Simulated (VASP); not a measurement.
# HfMo2 (Fd-3m) in VASP: a series of runs

HfMo2 is run at these levels: BLYP, LDA, PBEsol; tasks: single point.

All numbers are computed with VASP 6.6.1; they aren't measurements. Logs are shortened: lines on timing, memory, paths and dates and some standing lists are left out, and cuts for length are marked.

## 1. The cell of the first run

It takes space group Fd-3m (No. 227, cubic). Conventional cell: a = 7.555 Å, b = 7.555 Å, c = 7.555 Å, α = 90.00°, β = 90.00°, γ = 90.00°. Within 4.1 Å of Hf (site symmetry -43m) lie 12 Mo at 3.13 Å and 4 Hf at 3.27 Å. Within 3.5 Å of Mo (site symmetry -3m) lie 6 Mo at 2.67 Å and 6 Hf at 3.13 Å.

## 2. Single point, BLYP

The input, INCAR:

```
AGGAC = 1.0 ; AGGAX = 1.0
ALDAC = 0.0 ; ALDAX = 1.0
ALGO = Normal ; EDIFF = 1E-7
ENCUT = 520 ; GGA = B5
ISIF = 2 ; ISMEAR = -1
LASPH = True ; LCHARG = False
LREAL = False ; LWAVE = False
NBANDS = 47 ; NELM = 60
PREC = Accurate ; SIGMA = 0.1
```

The input, KPOINTS:

```
k-points
0
Gamma
  5 5 5
```

The input, POSCAR:

```
HfMo2
1.0
    0.0000000000      3.7775000000      3.7775000000
    3.7775000000      0.0000000000      3.7775000000
    3.7775000000      3.7775000000      0.0000000000
Hf Mo
2 4
Direct
    0.0000000000      0.0000000000      0.0000000000
    0.2500000000      0.2500000000      0.2500000000
    0.6250000000      0.6250000000      0.6250000000
    0.1250000000      0.6250000000      0.6250000000
    0.6250000000      0.6250000000      0.1250000000
    0.6250000000      0.1250000000      0.6250000000
```

Potentials or basis: VASP PAW PBE potentials, release 64 (Hf_pv, Mo_sv).

Started as:

```sh
$ cat potpaw_PBE.64/Hf_pv/POTCAR potpaw_PBE.64/Mo_sv/POTCAR > POTCAR
$ mpirun -np 1 vasp_std > vasp.out
```

OUTCAR:

```text
EDIFF = 1E-7
   ENCUT = 520
   GGA = B5
   ISIF = 2
   ISMEAR = -1
   LASPH = True
   LREAL = False
   NELM = 60
   PREC = Accurate

 ion  position               nearest neighbor table
   1  0.000  0.000  0.000-   3 3.13   5 3.13   6 3.13   3 3.13   4 3.13   5 3.13   3 3.13   4 3.13
                             6 3.13   4 3.13   5 3.13   6 3.13   2 3.27   2 3.27   2 3.27   2 3.27
   2  0.250  0.250  0.250-   4 3.13   5 3.13   6 3.13   3 3.13   4 3.13   6 3.13   3 3.13   4 3.13
                             5 3.13   3 3.13   5 3.13   6 3.13   1 3.27   1 3.27   1 3.27   1 3.27
   3  0.625  0.625  0.625-   4 2.67   5 2.67   6 2.67   5 2.67   6 2.67   4 2.67   1 3.13   2 3.13
                             1 3.13   2 3.13   1 3.13   2 3.13
   4  0.125  0.625  0.625-   3 2.67   5 2.67   6 2.67   3 2.67   5 2.67   6 2.67   2 3.13   1 3.13
                             1 3.13   2 3.13   2 3.13   1 3.13
   5  0.625  0.625  0.125-   3 2.67   3 2.67   4 2.67   6 2.67   6 2.67   4 2.67   1 3.13   2 3.13
                             1 3.13   2 3.13   1 3.13   2 3.13
   6  0.625  0.125  0.625-   3 2.67   5 2.67   3 2.67   4 2.67   5 2.67   4 2.67   2 3.13   1 3.13
                             2 3.13   2 3.13   1 3.13   1 3.13

  LATTYP: Found a face centered cubic cell.
 ALAT       =     7.5550000000

  Lattice vectors:

 A1 = (   0.0000000000,   3.7775000000,   3.7775000000)
 A2 = (   3.7775000000,   0.0000000000,   3.7775000000)
 A3 = (   3.7775000000,   3.7775000000,   0.0000000000)

Analysis of symmetry for initial positions (statically):
=====================================================================
 Subroutine PRICEL returns:
 Original cell was already a primitive cell.

 Routine SETGRP: Setting up the symmetry group for a
 face centered cubic supercell.

 Subroutine GETGRP returns: Found 48 space group operations
 (whereof 24 operations were pure point group operations)
 out of a pool of 48 trial point group operations.

The static configuration has the point symmetry T_d .
 The point group associated with its full space group is O_h .

Analysis of symmetry for dynamics (positions and initial velocities):
=====================================================================
 Subroutine PRICEL returns:
 Original cell was already a primitive cell.

 Routine SETGRP: Setting up the symmetry group for a
 face centered cubic supercell.

 Subroutine GETGRP returns: Found 48 space group operations
 (whereof 24 operations were pure point group operations)
 out of a pool of 48 trial point group operations.

The dynamic configuration has the point symmetry T_d .
 The point group associated with its full space group is O_h .

 Subroutine INISYM returns: Found 48 space group operations
[... 96 lines left out ...]
   ISIF   =      2    stress and relaxation
   ISYM   =      2    0-nonsym 1-usesym 2-fastsym
   POTIM  = 0.5000    time-step for ionic-motion
   TEBEG  =    0.0;   TEEND  =   0.0 temperature during run
   PSTRESS=    0.0 pullay stress
   NELECT =      76.0000    total number of electrons
   NUPDOWN=      -1.0000    fix difference up-down
   EMIN   =  10.00;   EMAX   =-10.00  energy-range for DOS
   EFERMI =   0.00;   METHOD = LEGACY
   ISMEAR =    -1;   SIGMA  =   0.10  broadening in eV -4-tet -1-fermi 0-gaus
   EFERMI_NEDOS =   21; number of points for ismear=-14 and -15
   IALGO  =     38    algorithm
   IMIX   =      4    mixing-type and parameters
     AMIX     =   0.40;   BMIX     =  1.00
     AMIX_MAG =   1.60;   BMIX_MAG =  1.00
  volume/ion in A,a.u.               =      17.97       121.25
  Fermi-wavevector in a.u.,A,eV,Ry     =   1.457018  2.753365 28.883824  2.122901
  Thomas-Fermi vector in A             =   2.573868
   LORBIT       =      0    0 simple, 1 ext, 2 COOP (PROOUT), +10 PAW based schemes
   GGA     = B5    functional components
   LHFCALC =     F    Hartree Fock is set to
   AEXX    =    0.0000 exact exchange contribution
   IVDW    =     0    specifies the selected vdW correction
   LEPSILON=     F    determine dielectric tensor
   LRPA    =     F    only Hartree local field effects (RPA)
 non-spin polarized calculation
  energy-cutoff  :      520.00
  volume of cell :      107.81
 maximum number of plane-waves:      2924
   NGX = 19   NGY = 19   NGZ = 19

 number of electron      75.9999990 magnetization

 Free energy of the ion-electron system (eV)
  ---------------------------------------------------
  ext. energy  EPLUGINS =         0.00000000
  ---------------------------------------------------
  free energy    TOTEN  =       -56.19811371 eV

  energy without entropy =      -56.07712482  energy(sigma->0) =      -56.13761926

 E-fermi :   9.4870     XC(G=0): -11.8716

 val. band max:        9.4365340826   @ k =   0.2000   0.0000   0.0000
 cond. band min:       9.4893015850   @ k =   0.4000   0.2000   0.0000
 fundamental gap:      0.0527675024
 Fermi energy:         9.4869763266

 k-point     1 :       0.0000    0.0000    0.0000
  band No.  band energies     occupation
      1     -51.1048      2.00000
      2     -50.8110      2.00000
      3     -50.8110      2.00000
      4     -50.8110      2.00000
      5     -26.4328      2.00000
      6     -25.6097      2.00000
[... 489 lines left out ...]
     46      12.1571      0.00000
     47      12.1849      0.00000

------------------------ aborting loop because EDIFF is reached ----------------------------------------

  FORCE on cell =-STRESS in cart. coord.  units (eV):
  Direction    XX          YY          ZZ          XY          YZ          ZX
  --------------------------------------------------------------------------------------
  -------------------------------------------------------------------------------------
  Total        5.7789133      5.7789133      5.7789133      0.0000000      0.0000000     -0.0000000
  in kB       85.8842144     85.8842144     85.8842144      0.0000000      0.0000000     -0.0000000
  external PRESSURE =      85.8842144 kB  Pullay stress =       0.0000000 kB

 VOLUME and BASIS-vectors are now :
 -----------------------------------------------------------------------------
  energy-cutoff  :      520.00
  volume of cell :      107.81
      direct lattice vectors                 reciprocal lattice vectors
     0.000000000  3.777500000  3.777500000    -0.132362674  0.132362674  0.132362674
     3.777500000  0.000000000  3.777500000     0.132362674 -0.132362674  0.132362674
     3.777500000  3.777500000  0.000000000     0.132362674  0.132362674 -0.132362674

 POSITION                                       TOTAL-FORCE (eV/Angst)
 -----------------------------------------------------------------------------------
      0.00000      0.00000      0.00000        -0.000000     -0.000000     -0.000000
      1.88875      1.88875      1.88875         0.000000      0.000000      0.000000
      4.72187      4.72187      4.72187         0.000000     -0.000000     -0.000000
      4.72187      2.83312      2.83312         0.000000     -0.000000     -0.000000
      2.83312      2.83312      4.72187         0.000000     -0.000000     -0.000000
      2.83312      4.72187      2.83312         0.000000     -0.000000     -0.000000
 -----------------------------------------------------------------------------------
    total drift:                                0.000000      0.000000      0.000000

  FREE ENERGIE OF THE ION-ELECTRON SYSTEM (eV)
  ---------------------------------------------------
  free  energy   TOTEN  =       -56.1981137131 eV

  energy  without entropy=      -56.0771248162  energy(sigma->0) =      -56.13761926
```

Wall time 74 s (1 thread of AMD EPYC 9R45 (Zen 5), shared host); peak memory 0.22 GiB.

Results:

```
Free energy            : -56.1981 eV
Pressure               : 8.6 GPa
Band gap on the k mesh : zero (bands 38 and 39 overlap by 1.28 eV)
```

Levels at points of the mesh, in eV from the Fermi level:
```
           k point  band 35  band 36  band 37  band 38  band 39  band 40
(0.00, 0.00, 0.00)     0.45     0.45     0.45     0.82     0.82     0.82
```

Caveat: the cell stands under pressure; the PAW data sets were made with another functional, which shifts forces and pressure a little; spin-orbit coupling is left out, which moves the levels of the heavy elements.

## 3. Single point, LDA

The input, INCAR:

```
PREC = Accurate
ENCUT = 520
EDIFF = 1E-7
ISMEAR = -1
SIGMA = 0.1
LREAL = False
LASPH = True
NELM = 100
ALGO = Normal
ISIF = 2
LWAVE = False
LCHARG = True
LELF = True
LVHAR = True
NBANDS = 47
```

The input, KPOINTS:

```
regular mesh
0
Gamma
  5 5 5
```

POSCAR is that of step 2.

Potentials or basis: VASP PAW LDA potentials, release 64 (Hf_pv, Mo_sv).

Started as:

```sh
$ cat potpaw_LDA.64/Hf_pv/POTCAR potpaw_LDA.64/Mo_sv/POTCAR > POTCAR
$ mpirun -np 1 vasp_std > vasp.out
```

Run time: 38 s. Hardware: 1 thread of AMD EPYC 9R45 (Zen 5), shared host; peak memory 0.18 GiB.

It converged, with:

| Property | Result |
| --- | --- |
| Free energy | -70.7384 eV |
| Pressure | -8.7 GPa |
| Band gap on the k mesh | zero (bands 38 and 39 overlap by 1.26 eV) |

Levels at points of the mesh, in eV from the Fermi level:
```tsv
k point	band 34	band 35	band 36	band 37	band 38	band 39	band 40	band 41	band 42	band 43
(0.00, 0.00, 0.00)	-0.39	0.42	0.42	0.42	0.88	0.88	0.88	1.40	1.40	1.80
```

Caveat: the cell stands under tension; spin-orbit coupling is left out, which moves the levels of the heavy elements.

(Continued in part 2 of 2.)
